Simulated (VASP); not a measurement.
# LuF3 (P-3m1) in VASP: relaxation of cell and atoms with LDA

Aim: the relaxation of cell and atoms of LuF3 with LDA.

Everything below comes from runs of VASP 6.6.1. Logs are shortened: lines on timing, memory, paths and dates and some standing lists are left out, and cuts for length are marked.

### Step 1. The cell of the first run

It takes space group P-3m1 (No. 164, trigonal). The conventional cell has a = 3.816 Å, b = 3.816 Å, c = 4.207 Å, α = 90.00°, β = 90.00°, γ = 120.00°. Lu (site symmetry -3m) has 8 F at 2.10 to 2.25 Å within 2.8 Å. Within 3.0 Å of F (site symmetry 3m) lie 3 Lu at 2.25 Å and 6 F at 2.39 to 2.75 Å. Within 2.8 Å of F (site symmetry -3m) lie 2 Lu at 2.10 Å and 6 F at 2.75 Å.

### Step 2. Relaxation of cell and atoms, LDA

INCAR

```
PREC     = Accurate       # precision mode
ENCUT    = 1350           # plane-wave cutoff, eV
EDIFF    = 1E-7           # SCF threshold, eV
ISMEAR   = 0              # smearing method
SIGMA    = 0.01           # smearing width, eV
LREAL    = F              # projectors in reciprocal space
LASPH    = T              # aspherical terms in the spheres
NELM     = 120            # most SCF steps
ALGO     = Normal         # electronic algorithm
ISIF     = 3              # what is computed and relaxed
LWAVE    = F              # write WAVECAR
LCHARG   = F              # write CHGCAR
GGA      = CA             # functional
IBRION   = 2              # ionic algorithm
NSW      = 80             # ionic steps
EDIFFG   = -0.1           # ionic threshold
GGA_COMPAT= F            
NELMIN   = 4
```

KPOINTS

```
regular mesh
0
Gamma
  4 4 3
```

POSCAR

```
LuF3
1.0
    3.8158860000      0.0000000000      0.0000000000
   -1.9079430000      3.3046542139      0.0000000000
    0.0000000000      0.0000000000      4.2071870000
Lu F
1 3
Direct
    0.0000000000      0.0000000000      0.5000000000
    0.3333333333      0.6666666667      0.6099890000
    0.6666666667      0.3333333333      0.3900110000
    0.0000000000      0.0000000000      0.0000000000
```

Potentials or basis: VASP PAW PBE potentials, release 64 (Lu, F_h).

Command:

```bash
cat potpaw_PBE.64/Lu/POTCAR potpaw_PBE.64/F_h/POTCAR > POTCAR
mpirun -np 1 vasp_std > vasp.out
```

OUTCAR:

```text
PREC = Accurate
   ENCUT = 1350
   EDIFF = 1E-7
   ISMEAR = 0
   LREAL = F
   LASPH = T
   NELM = 120
   ISIF = 3
   GGA = CA
   IBRION = 2
   NSW = 80
   EDIFFG = -0.1
   NELMIN = 4

 ion  position               nearest neighbor table
   1  0.000  0.000  0.500-   4 2.10   4 2.10   2 2.25   3 2.25   2 2.25   3 2.25   3 2.25   2 2.25

   2  0.333  0.667  0.610-   1 2.25   1 2.25   1 2.25
   3  0.667  0.333  0.390-   1 2.25   1 2.25   1 2.25
   4  0.000  0.000  0.000-   1 2.10   1 2.10

  LATTYP: Found a hexagonal cell.
 ALAT       =     3.8158860000
 C/A-ratio  =     1.1025452542

  Lattice vectors:

 A1 = (   3.8158860000,   0.0000000000,   0.0000000000)
 A2 = (  -1.9079430000,   3.3046542139,   0.0000000000)
 A3 = (   0.0000000000,   0.0000000000,   4.2071870000)

Analysis of symmetry for initial positions (statically):
=====================================================================
 Subroutine PRICEL returns:
 Original cell was already a primitive cell.

 Routine SETGRP: Setting up the symmetry group for a
 hexagonal supercell.

 Subroutine GETGRP returns: Found 12 space group operations
 (whereof 12 operations were pure point group operations)
 out of a pool of 24 trial point group operations.

The static configuration has the point symmetry D_3d.

Analysis of symmetry for dynamics (positions and initial velocities):
=====================================================================
 Subroutine PRICEL returns:
 Original cell was already a primitive cell.

 Routine SETGRP: Setting up the symmetry group for a
 hexagonal supercell.

 Subroutine GETGRP returns: Found 12 space group operations
 (whereof 12 operations were pure point group operations)
 out of a pool of 24 trial point group operations.

The dynamic configuration has the point symmetry D_3d.

 Subroutine INISYM returns: Found 12 space group operations
 (whereof 12 operations are pure point group operations),
 and found     1 'primitive' translations

[... 139 lines left out ...]
  -------------------------------------------------------------------------------------
  Total       -0.1299448     -0.1299448      0.4926228      0.0000000      0.0000000      0.0000000
  in kB       -3.9242473     -3.9242473     14.8768813      0.0000000      0.0000000      0.0000000
  external PRESSURE =       2.3427956 kB  Pullay stress =       0.0000000 kB

 VOLUME and BASIS-vectors are now :
 -----------------------------------------------------------------------------
  energy-cutoff  :     1350.00
  volume of cell :       53.05
      direct lattice vectors                 reciprocal lattice vectors
     3.815886000  0.000000000  0.000000000     0.262062336  0.151301760  0.000000000
    -1.907943000  3.304654214  0.000000000     0.000000000  0.302603521  0.000000000
     0.000000000  0.000000000  4.207187000     0.000000000  0.000000000  0.237688508

 POSITION                                       TOTAL-FORCE (eV/Angst)
 -----------------------------------------------------------------------------------
      0.00000      0.00000      2.10359        -0.000000      0.000000      0.000000
     -0.00000      2.20310      2.56634         0.000000      0.000000      0.031034
      1.90794      1.10155      1.64085         0.000000     -0.000000     -0.031034
      0.00000      0.00000      0.00000        -0.000000      0.000000      0.000000
 -----------------------------------------------------------------------------------
    total drift:                                0.000000      0.000000     -0.000000

  FREE ENERGIE OF THE ION-ELECTRON SYSTEM (eV)
  ---------------------------------------------------
  free  energy   TOTEN  =       -28.5042329079 eV

  energy  without entropy=      -28.5042329079  energy(sigma->0) =      -28.50423291

--------------------------------------- Ionic step        2  -------------------------------------------

 number of electron      46.0000006 magnetization

 Free energy of the ion-electron system (eV)
  ---------------------------------------------------
  ext. energy  EPLUGINS =         0.00000000
  ---------------------------------------------------
  free energy    TOTEN  =       -28.50551039 eV

  energy without entropy =      -28.50551039  energy(sigma->0) =      -28.50551039

 E-fermi :  -1.1111     XC(G=0): -10.8872

 val. band max:       -1.3209061358   @ k =   0.5000  -0.0000   0.0000
 cond. band min:       5.1186527869   @ k =   0.0000   0.0000   0.0000
 fundamental gap:      6.4395589227
 Fermi energy:        -1.1110853472

 k-point     1 :       0.0000    0.0000    0.0000
  band No.  band energies     occupation
      1     -53.3751      2.00000
      2     -24.5405      2.00000
      3     -24.3283      2.00000
      4     -24.3283      2.00000
      5     -22.6171      2.00000
      6     -21.4707      2.00000
[... 259 lines left out ...]
     26       8.1103      0.00000
     27       8.5576      0.00000

------------------------ aborting loop because EDIFF is reached ----------------------------------------

  FORCE on cell =-STRESS in cart. coord.  units (eV):
  Direction    XX          YY          ZZ          XY          YZ          ZX
  --------------------------------------------------------------------------------------
  -------------------------------------------------------------------------------------
  Total       -0.0439003     -0.0439003     -0.2002383     -0.0000000      0.0000000      0.0000000
  in kB       -1.3220705     -1.3220705     -6.0302345     -0.0000000      0.0000000      0.0000000
  external PRESSURE =      -2.8914585 kB  Pullay stress =       0.0000000 kB

 VOLUME and BASIS-vectors are now :
 -----------------------------------------------------------------------------
  energy-cutoff  :     1350.00
  volume of cell :       53.20
      direct lattice vectors                 reciprocal lattice vectors
     3.809905664  0.000000000  0.000000000     0.262473690  0.151539256  0.000000000
    -1.904952832  3.299475091 -0.000000000     0.000000000  0.303078512  0.000000000
     0.000000000  0.000000000  4.232183406     0.000000000  0.000000000  0.236284656

 POSITION                                       TOTAL-FORCE (eV/Angst)
 -----------------------------------------------------------------------------------
      3.80991      0.00000      2.11609         0.000000      0.000000      0.000000
     -0.00000      2.19965      2.58309        -0.000000      0.000000      0.032984
      1.90495      1.09983      1.64909         0.000000      0.000000     -0.032984
      3.80991      0.00000      0.00000         0.000000      0.000000      0.000000
 -----------------------------------------------------------------------------------
    total drift:                                0.000000     -0.000000     -0.000000

  FREE ENERGIE OF THE ION-ELECTRON SYSTEM (eV)
  ---------------------------------------------------
  free  energy   TOTEN  =       -28.5055103854 eV

  energy  without entropy=      -28.5055103854  energy(sigma->0) =      -28.50551039

 reached required accuracy - stopping structural energy minimisation
```

OSZICAR:

```text
N       E                     dE             d eps       ncg     rms          rms(c)
DAV:   1     0.671273387113E+03    0.67127E+03   -0.35705E+04   700   0.946E+03
DAV:   2     0.113735003919E+03   -0.55754E+03   -0.54198E+03   582   0.112E+03
DAV:   3    -0.189467578905E+02   -0.13268E+03   -0.12523E+03   651   0.287E+02
[... 21 lines left out ...]
DAV:   7    -0.285055118347E+02   -0.55396E-05   -0.72390E-05   685   0.821E-02    0.124E-02
DAV:   8    -0.285055102208E+02    0.16139E-05   -0.12020E-05   809   0.190E-01    0.284E-03
DAV:   9    -0.285055106219E+02   -0.40108E-06   -0.41094E-06   716   0.210E-02    0.419E-03
DAV:  10    -0.285055103950E+02    0.22693E-06   -0.66325E-07   687   0.409E-02    0.151E-03
DAV:  11    -0.285055103854E+02    0.95606E-08   -0.13251E-07   329   0.873E-03
   2 F= -.28505510E+02 E0= -.28505510E+02  d E =-.127748E-02
```

CONTCAR:

```text
LuF3
   1.00000000000000
     3.8099056637351185    0.0000000000000000    0.0000000000000000
    -1.9049528318675593    3.2994750907716530   -0.0000000000000000
     0.0000000000000000    0.0000000000000000    4.2321834056472261
  Lu              F
     1     3
Direct
     1.0000000000000000    0.0000000000000000    0.5000000000000000
     0.3333333332999970    0.6666666667000030    0.6103448623883532
     0.6666666667000030    0.3333333332999970    0.3896551376116468
     1.0000000000000000    0.0000000000000000    0.0000000000000000

  0.00000000E+00  0.00000000E+00  0.00000000E+00
  0.00000000E+00  0.00000000E+00  0.00000000E+00
  0.00000000E+00  0.00000000E+00  0.00000000E+00
  0.00000000E+00  0.00000000E+00  0.00000000E+00
```

Wall time 94 s (1 thread of Intel Xeon Platinum 8259CL at 2.50GHz (Skylake/Cascade Lake), shared host); peak memory 0.32 GiB.

Results:

| Quantity | Value |
| --- | --- |
| Free energy | -28.5055 eV |
| Relaxed volume | 13.30 Å³/atom |
| Relaxed cell | a = 3.810 Å, b = 3.810 Å, c = 4.232 Å, α = 90.00°, β = 90.00°, γ = 120.00° |
| Space group after relaxing (to 0.1 Å) | P-3m1 (No. 164) |
| Energy gained by relaxing | 0.3 meV/atom |
| Ionic steps | 2 |
| Pressure after relaxing | -0.3 GPa |
| Largest force after relaxing | 0.033 eV/Å |
| Band gap on the k mesh | 6.44 eV (least direct gap 6.50 eV) |

Forces on the atoms (eV/Å):
```
Lu   0.000  0.000  0.000
F    0.000  0.000  0.033
F    0.000  0.000 -0.033
F    0.000  0.000  0.000
```

Step by step:
```
step  energy change (eV)  largest force (eV/Å)  pressure (GPa)  volume (Å³)
   1              0.0000                0.0310            0.23        53.05
   2             -0.0013                0.0330           -0.29        53.20
```

Final structure:
```
Lu F
1.0
     3.80991    0.00000    0.00000
    -1.90495    3.29948    0.00000
     0.00000    0.00000    4.23218
Lu F
1 3
Direct
  0.00000 0.00000 0.50000
  0.33333 0.66667 0.61034
  0.66667 0.33333 0.38966
  0.00000 0.00000 0.00000
```

Caveat: the k points lie up to 0.49 Å⁻¹ apart in the final cell; the PAW data sets were made with another functional, which shifts forces and pressure a little; spin-orbit coupling is left out, which moves the levels of the heavy elements. A k mesh can miss the band edges.
